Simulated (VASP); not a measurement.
# Gap of GaP, level by level, part 4 of 6

Aim: the band gap of GaP at many levels of theory on one cell, with the cost of each. LASPH is on for some levels and off for others; the table marks which. The start is a cell from a database of measured crystal structures.

VASP 6.6.1, plane waves and PAW; the level of theory is named at each step.

Still holding for the runs below: Spin-orbit coupling is off here; it would split degenerate levels.

So far, least gap on mesh and path (eV): step 2 (bands, level LDA, k 4×4×4) 1.41; step 3 (bands, level PBE, k 4×4×4) 1.56; step 4 (bands, level r2SCAN, k 4×4×4) 1.83; step 5 (bands, level TB-mBJ, k 4×4×4) 2.41; step 6 (bands, level SCAN, k 4×4×4) 1.80.

## Step 8: Bands with HSE06, k 4×4×4

This step: HSE06; plane waves and PAW (Ga_d, P) (VASP 6.6.1).

HSE06 mixes in a quarter of exact exchange at short range, at far higher cost; in semiconductors this cures much of the gap error, while metals seldom gain.

Contents of INCAR:

```
SYSTEM = GaP
PREC = Accurate
ENCUT = 400
EDIFF = 1E-06
NELM = 100
ISMEAR = 0
SIGMA = 0.02
LREAL = .FALSE.
ALGO = Normal
LHFCALC = .TRUE.
AEXX = 0.25
GGA = PE
HFSCREEN = 0.2
LASPH = .TRUE.
NBANDS = 15
PRECFOCK = Fast
LORBIT = 11
LWAVE = .FALSE.
LCHARG = .FALSE.
KPAR = 4
```

Contents of POSCAR:

```
GaP
1.0
    0.0000000000      2.7252500000      2.7252500000
    2.7252500000      0.0000000000      2.7252500000
    2.7252500000      2.7252500000      0.0000000000
Ga P
1 1
Direct
    0.0000000000      0.0000000000      0.0000000000
    0.2500000000      0.2500000000      0.2500000000
```

Contents of KPOINTS:

```
Automatic mesh
0
Gamma
4 4 4
0 0 0
```

Contents of KPOINTS_OPT:

```
Line mode
6
Line-mode
Reciprocal
  0.00000000   0.00000000   0.00000000 GAMMA
  0.50000000   0.00000000   0.50000000 X

  0.50000000   0.00000000   0.50000000 X
  0.50000000   0.25000000   0.75000000 W

  0.50000000   0.25000000   0.75000000 W
  0.37500000   0.37500000   0.75000000 K

  0.37500000   0.37500000   0.75000000 K
  0.00000000   0.00000000   0.00000000 GAMMA

  0.00000000   0.00000000   0.00000000 GAMMA
  0.50000000   0.50000000   0.50000000 L

  0.50000000   0.50000000   0.50000000 L
  0.62500000   0.25000000   0.62500000 U

  0.62500000   0.25000000   0.62500000 U
  0.50000000   0.25000000   0.75000000 W

  0.50000000   0.25000000   0.75000000 W
  0.50000000   0.50000000   0.50000000 L

  0.50000000   0.50000000   0.50000000 L
  0.37500000   0.37500000   0.75000000 K

  0.62500000   0.25000000   0.62500000 U
  0.50000000   0.00000000   0.50000000 X
```

The projector-augmented-wave data sets are Ga_d and P (PBE family, release 64).

The run starts from files that an earlier step left in the folder.

Started as:

```bash
$ mpirun -np 4 vasp_std
```

Numbers of over 12 decimals in the logs are rounded to 6 here.

Log:

```text
[banner, memory and clock lines left out]
running    4 mpi-ranks, on    1 nodes
[...]
LDA part: xc-table for (Slater+PW92), standard interpolation
 found WAVECAR, reading the header
 POSCAR, INCAR and KPOINTS ok, starting setup
[...]
reading WAVECAR
 the WAVECAR file was read successfully
 initial charge from wavefunction
 entering main loop
       N       E                     dE             d eps       ncg     rms          rms(c)
DAV:   1    -0.107027745760E+02   -0.10703E+02   -0.52908E-01   335   0.166E+01    0.131E+00
DAV:   2    -0.106975441278E+02    0.52304E-02   -0.55043E-02   337   0.379E+00    0.108E+00
DAV:   3    -0.106960252117E+02    0.15189E-02   -0.58704E-03   310   0.140E+00    0.630E-01
DAV:   4    -0.106957634534E+02    0.26176E-03   -0.93192E-04   320   0.330E-01    0.337E-01
[...]
DAV:   8    -0.106956448201E+02    0.34982E-05   -0.92385E-07   190   0.828E-03    0.332E-02
DAV:   9    -0.106956434742E+02    0.13458E-05   -0.49034E-07   120   0.560E-03    0.172E-02
DAV:  10    -0.106956429980E+02    0.47620E-06   -0.18914E-07   120   0.348E-03
   1 F= -.10695643E+02 E0= -.10695643E+02  d E =-.154640E-28
 Start KPOINTS_OPT (optional k-point list driver)
k-point batch [1-8\60]
       N       E                     dE             ncg
DAV:   1    -0.302540610513E+03   -0.30875E+04      248
DAV:   2    -0.102554438010E+04   -0.72300E+03      254
DAV:   3    -0.108174723929E+04   -0.56203E+02      303
DAV:   4    -0.108310022872E+04   -0.13530E+01      310
DAV:   5    -0.108312392656E+04   -0.23698E-01      338
DAV:   6    -0.108312466822E+04   -0.74166E-03      379
DAV:   7    -0.108312468465E+04   -0.16428E-04      323
DAV:   8    -0.108312468555E+04   -0.90319E-06      291
[...]
k-point batch [57-60\60]
       N       E                     dE             ncg
DAV:   1     0.225552706867E+04   -0.26256E+04      120
DAV:   2     0.189520755389E+04   -0.36032E+03      127
DAV:   3     0.187023200082E+04   -0.24976E+02      148
DAV:   4     0.186970329987E+04   -0.52870E+00      169
DAV:   5     0.186969379190E+04   -0.95080E-02      177
DAV:   6     0.186969344335E+04   -0.34855E-03      193
DAV:   7     0.186969343972E+04   -0.36265E-05      176
DAV:   8     0.186969343969E+04   -0.30181E-07      144
```

Wall time 54 s (4 MPI ranks of Intel Xeon 6975P-C (Granite Rapids), shared host); peak memory 0.96 GiB; 3.5 min of CPU time.

From OUTCAR (step 8):

```text
 POSITION                                       TOTAL-FORCE (eV/Angst)
 -----------------------------------------------------------------------------------
      0.00000      0.00000      0.00000        -0.000000     -0.000000     -0.000000
      1.36262      1.36262      1.36262         0.000000      0.000000      0.000000
 -----------------------------------------------------------------------------------
    total drift:                               -0.000032     -0.000038     -0.000017

  FREE ENERGIE OF THE ION-ELECTRON SYSTEM (eV)
  ---------------------------------------------------
  free  energy   TOTEN  =       -10.6956429980 eV

  energy  without entropy=      -10.6956429980  energy(sigma->0) =      -10.69564300

[... 1 part as in an earlier step ...]

[... 2 further parts left out ...]
[key lines of the parts left out:]
E-fermi :   4.3717
```

The k-mesh is coarse for exact exchange; levels may shift by about 0.1 eV on a finer one.

Electronic bands along the path, in eV, zero at the valence-band top; v1 is the highest filled band, c1 the lowest empty one:

```
          point     v3     v2     v1    c1    c2     c3     c4
              Γ   0.00   0.00   0.00  2.86  4.80   4.80   4.80
0.40 of the way  -2.96  -1.38  -1.38  3.36  4.91   6.99   6.99
              X  -7.33  -2.92  -2.92  2.33  2.60  12.09  12.09
0.60 of the way  -7.17  -3.57  -3.45  3.95  4.26   9.14   9.16
              W  -7.08  -3.88  -3.68  5.54  6.01   7.08   7.17
0.40 of the way  -7.07  -4.09  -3.20  4.37  5.87   7.79   8.14
              K  -7.09  -4.27  -2.45  2.95  5.78   9.47   9.49
0.60 of the way  -3.61  -1.89  -0.43  4.17  5.43   5.59   6.84
              Γ   0.00   0.00   0.00  2.86  4.80   4.80   4.80
0.40 of the way  -3.17  -0.52  -0.52  3.27  5.54   5.54   6.58
              L  -7.23  -1.21  -1.21  2.56  5.64   5.64   9.29
0.40 of the way  -7.08  -2.67  -1.58  3.62  5.51   6.54   9.35
              U  -7.09  -4.27  -2.45  2.95  5.78   9.47   9.49
0.40 of the way  -7.08  -4.19  -2.85  3.65  5.82   8.40   8.79
              W  -7.08  -3.88  -3.68  5.54  6.01   7.08   7.17
0.60 of the way  -7.04  -2.93  -1.78  4.04  5.15   7.01   9.26
              L  -7.23  -1.21  -1.21  2.56  5.64   5.64   9.29
0.60 of the way  -6.96  -3.61  -1.91  3.53  6.35   7.49   8.50
              K  -7.09  -4.27  -2.45  2.95  5.78   9.47   9.49
      jump to U  -7.09  -4.27  -2.45  2.95  5.78   9.47   9.49
0.40 of the way  -7.24  -3.69  -2.75  2.63  3.95  10.60  10.74
              X  -7.33  -2.92  -2.92  2.33  2.60  12.09  12.09
```

Of the projections kept (Ga, P), the largest for each band there; the rest of the weight can lie on other orbitals:

```
point       v3      v2      v1       c1       c2       c3       c4
    Γ   P 0.71  P 0.71  P 0.71   P 0.51  Ga 0.92  Ga 0.92  Ga 0.92
    X  Ga 0.74  P 0.59  P 0.59  Ga 0.72  Ga 0.77  Ga 0.64  Ga 0.64
    W  Ga 0.76  P 0.60  P 0.53   P 0.64  Ga 0.51  Ga 0.96  Ga 0.76
    K  Ga 0.74  P 0.56  P 0.60  Ga 0.74  Ga 0.53  Ga 0.55  Ga 0.64
    Γ   P 0.71  P 0.71  P 0.71   P 0.51  Ga 0.92  Ga 0.92  Ga 0.92
    L  Ga 0.62  P 0.63  P 0.63  Ga 0.66  Ga 0.85  Ga 0.85   P 0.58
```

The electronic bands as a text plot (rows in eV, shown from -7.3 to 4.8 only):

```
    4.5 |+++           +         ++                 +
    4.0 | ++ ++     +       ++++                     ++
    3.5 |   +      +      ++    +  ++       ++  +         ++
    3.0 |+     ++ ++    ++       ++  +++   +  ++       + +  ++ +
    2.5 |    ++++++                     +++             +     +++
    2.0 |
    1.5 |
    1.0 |
    0.5 |
    0.0 |*                      *****
   -0.5 | **                  ***    *
   -1.0 | **                **     ** *****             *
   -1.5 |   *                   *          **          * **
   -2.0 |    **           **  **             **      ***   **
   -2.5 |      **       **                  *  *    *     *  **
   -3.0 |   *    ***   *    **       *          *  * **        **
   -3.5 |           ***       **             *   **        *   *
   -4.0 |            *******                  *******       ***
   -4.5 |
   -5.1 |    **                       **
   -5.6 |                   **
   -6.1 |
   -6.6 |      **         **            *
   -7.1 |        *********               ************************
         Γ       X    W  K        Γ      L     U  W     L   K|U X
```

The gap is 2.32 eV, indirect, from Γ to a point between the labelled ones. Against LDA that is +0.91 eV; this run took 7.5 times the core time, on fewer points of the path.

## Step 9: Bands with B3LYP, k 4×4×4

This step: B3LYP; plane waves and PAW (Ga_d, P) (VASP 6.6.1).

B3LYP, with a fifth of exact exchange, was fitted to molecules.

INCAR: that of step 8 with these lines changed.

```diff
@@ -10,5 +10,7 @@
 LHFCALC = .TRUE.
-AEXX = 0.25
-GGA = PE
-HFSCREEN = 0.2
+AEXX = 0.2
+GGA = B3
+AGGAX = 0.72
+AGGAC = 0.81
+ALDAC = 0.19
 LASPH = .TRUE.
@@ -16,2 +18,3 @@
 PRECFOCK = Fast
+HFRCUT = -1
 LORBIT = 11
```

POSCAR is that of step 8.

KPOINTS is that of step 8.

KPOINTS_OPT is that of step 8.

Started as:

```bash
$ mpirun -np 4 vasp_std
```

Log:

```text
[banner, memory and clock lines left out]
running    4 mpi-ranks, on    1 nodes
[...]
[... a notice as in an earlier step ...]

 LDA part: xc-table for (Slater(with rela. corr.)+VWN3), standard interpolation
 found WAVECAR, reading the header
 POSCAR, INCAR and KPOINTS ok, starting setup
[...]
HFRCUT set to (new)   8.520141
 reading WAVECAR
 the WAVECAR file was read successfully
 initial charge from wavefunction
 entering main loop
       N       E                     dE             d eps       ncg     rms          rms(c)
DAV:   1    -0.987329101486E+01   -0.98733E+01   -0.24912E-01   318   0.118E+01    0.497E-01
DAV:   2    -0.986995519367E+01    0.33358E-02   -0.52701E-02   346   0.356E+00    0.276E-01
DAV:   3    -0.986730741170E+01    0.26478E-02   -0.48465E-03   296   0.110E+00    0.131E-01
DAV:   4    -0.986701672497E+01    0.29069E-03   -0.14191E-03   311   0.345E-01    0.758E-02
DAV:   5    -0.986700695918E+01    0.97658E-05   -0.20014E-04   335   0.101E-01    0.557E-02
[...]
DAV:   7    -0.986699644486E+01    0.34816E-05   -0.41009E-06   289   0.151E-02    0.228E-02
DAV:   8    -0.986699555883E+01    0.88604E-06   -0.13931E-06   170   0.813E-03
   1 F= -.98669956E+01 E0= -.98669956E+01  d E =-.724722E-16
 Start KPOINTS_OPT (optional k-point list driver)
k-point batch [1-8\60]
       N       E                     dE             ncg
DAV:   1    -0.268869283893E+03   -0.30539E+04      248
DAV:   2    -0.988110518206E+03   -0.71924E+03      254
DAV:   3    -0.104367612452E+04   -0.55566E+02      303
DAV:   4    -0.104493379914E+04   -0.12577E+01      303
DAV:   5    -0.104495715184E+04   -0.23353E-01      338
DAV:   6    -0.104495790257E+04   -0.75073E-03      379
DAV:   7    -0.104495791699E+04   -0.14420E-04      331
DAV:   8    -0.104495791726E+04   -0.26745E-06      267
[...]
k-point batch [57-60\60]
       N       E                     dE             ncg
DAV:   1     0.227148541220E+04   -0.26096E+04      120
DAV:   2     0.191444661858E+04   -0.35704E+03      127
DAV:   3     0.188957519303E+04   -0.24871E+02      148
DAV:   4     0.188906439034E+04   -0.51080E+00      169
DAV:   5     0.188905489771E+04   -0.94926E-02      177
DAV:   6     0.188905452826E+04   -0.36946E-03      200
DAV:   7     0.188905452476E+04   -0.34950E-05      176
DAV:   8     0.188905452473E+04   -0.30473E-07      144
```

The job ended after 52 s (4 MPI ranks; peak memory 0.62 GiB).

From OUTCAR (step 9):

```text
 POSITION                                       TOTAL-FORCE (eV/Angst)
 -----------------------------------------------------------------------------------
      0.00000      0.00000      0.00000        -0.000000     -0.000000     -0.000000
      1.36262      1.36262      1.36262         0.000000      0.000000      0.000000
 -----------------------------------------------------------------------------------
    total drift:                               -0.000056     -0.000023     -0.000015

  FREE ENERGIE OF THE ION-ELECTRON SYSTEM (eV)
  ---------------------------------------------------
  free  energy   TOTEN  =        -9.8669955588 eV

  energy  without entropy=       -9.8669955588  energy(sigma->0) =       -9.86699556

[... 2 parts as in an earlier step ...]

[... 1 further part left out ...]
[key lines of the parts left out:]
E-fermi :   4.3556
```

The k-mesh is coarse for unscreened exact exchange, which converges slowly with it.

The electronic bands at the labelled points (eV, zero at the valence-band top; v1 is the highest filled band, c1 the lowest empty one):

```
          point     v3     v2     v1    c1    c2     c3     c4
              Γ   0.00   0.00   0.00  3.10  5.23   5.23   5.23
0.40 of the way  -2.97  -1.35  -1.35  3.83  5.26   7.37   7.37
              X  -7.29  -2.87  -2.87  2.91  3.11  12.36  12.36
0.60 of the way  -7.15  -3.48  -3.36  4.48  4.70   9.54   9.56
              W  -7.06  -3.77  -3.58  6.08  6.33   7.58   7.61
0.40 of the way  -7.05  -3.99  -3.11  4.85  6.31   8.22   8.59
              K  -7.05  -4.17  -2.41  3.48  6.23   9.87   9.87
0.60 of the way  -3.62  -1.82  -0.41  4.46  5.89   5.98   7.27
              Γ   0.00   0.00   0.00  3.10  5.23   5.23   5.23
0.40 of the way  -3.16  -0.51  -0.51  3.61  5.96   5.96   6.95
              L  -7.13  -1.20  -1.20  2.93  6.13   6.13   9.88
0.40 of the way  -7.00  -2.62  -1.56  4.01  5.99   6.99   9.78
              U  -7.05  -4.17  -2.41  3.48  6.23   9.87   9.87
0.40 of the way  -7.05  -4.09  -2.78  4.15  6.27   8.82   9.21
              W  -7.06  -3.77  -3.58  6.08  6.33   7.58   7.61
0.60 of the way  -6.96  -2.88  -1.74  4.40  5.68   7.44   9.70
              L  -7.13  -1.20  -1.20  2.93  6.13   6.13   9.88
0.60 of the way  -6.90  -3.54  -1.88  4.01  6.76   7.93   8.96
              K  -7.05  -4.17  -2.41  3.48  6.23   9.87   9.87
      jump to U  -7.05  -4.17  -2.41  3.48  6.23   9.87   9.87
0.40 of the way  -7.21  -3.60  -2.70  3.17  4.44  10.94  11.09
              X  -7.29  -2.87  -2.87  2.91  3.11  12.36  12.36
```

Of the projections kept (Ga, P), the largest for each band there; the rest of the weight can lie on other orbitals:

```
point       v3      v2      v1       c1       c2       c3       c4
    Γ   P 0.71  P 0.71  P 0.71  Ga 0.51  Ga 0.91  Ga 0.91  Ga 0.91
    X  Ga 0.75  P 0.59  P 0.59  Ga 0.73  Ga 0.75  Ga 0.64  Ga 0.64
    W  Ga 0.76  P 0.60  P 0.54   P 0.63  Ga 0.50  Ga 0.77  Ga 0.97
    K  Ga 0.74  P 0.57  P 0.60  Ga 0.73  Ga 0.52  Ga 0.56  Ga 0.65
    Γ   P 0.71  P 0.71  P 0.71  Ga 0.51  Ga 0.91  Ga 0.91  Ga 0.91
    L  Ga 0.62  P 0.64  P 0.64  Ga 0.66  Ga 0.84  Ga 0.84   P 0.59
```

The electronic bands as a text plot (rows in eV, shown from -7.3 to 5.2 only):

```
    5.0 |+++           +         ++                 +
    4.4 |    ++     +       ++++                     ++
    3.9 | +++      +      ++    +           +++ +         +++  +
    3.4 |    ++++ ++    ++         +++++   +   +       + +   ++ +
    2.9 |+     ++++              ++     +++             +      ++
    2.4 |
    1.8 |
    1.3 |
    0.8 |
    0.3 |
   -0.2 |***                  *******
   -0.8 |                   **  *    ***
   -1.3 | ***                   *  **   ****           ***
   -1.8 |                 **  **           ***       *** ***
   -2.3 |    **         **                    **    *       ***
   -2.9 |   *  ****    *                    *   *  * **   *    **
   -3.4 |          ****     ****     *       *   **        *   *
   -3.9 |            **** **                  * *****       * *
   -4.4 |                *                     *             *
   -4.9 |    **                       **
   -5.5 |                   **
   -6.0 |
   -6.5 |      **         **            *
   -7.0 |        *********               ************************
         Γ       X    W  K        Γ      L     U  W     L   K|U X
```

The gap is 2.85 eV, indirect, from Γ to a point between the labelled ones. Against LDA that is +1.45 eV; this run took 7.2 times the core time, on fewer points of the path.

(Continued in part 5 of 6.)

[Lines on the potential files, build, host, timing and source positions are cut from VASP's logs without a mark.]

[Logs are printed without paths, hosts, clocks, repeated set-up lines and the standing remarks that a program may print on its own settings, such as how far it seeks lower states.]

[Hosts, paths, dates, database ids (printed as entryN), source tags and the programs' standing remarks are cut or masked in the printed files.]

[A measured line is paired with the nearest computed mode of its activity, which favours agreement.]

[In band tables of VASP the shares of atoms and orbitals are scaled to a sum of 1 inside the atoms' spheres.]
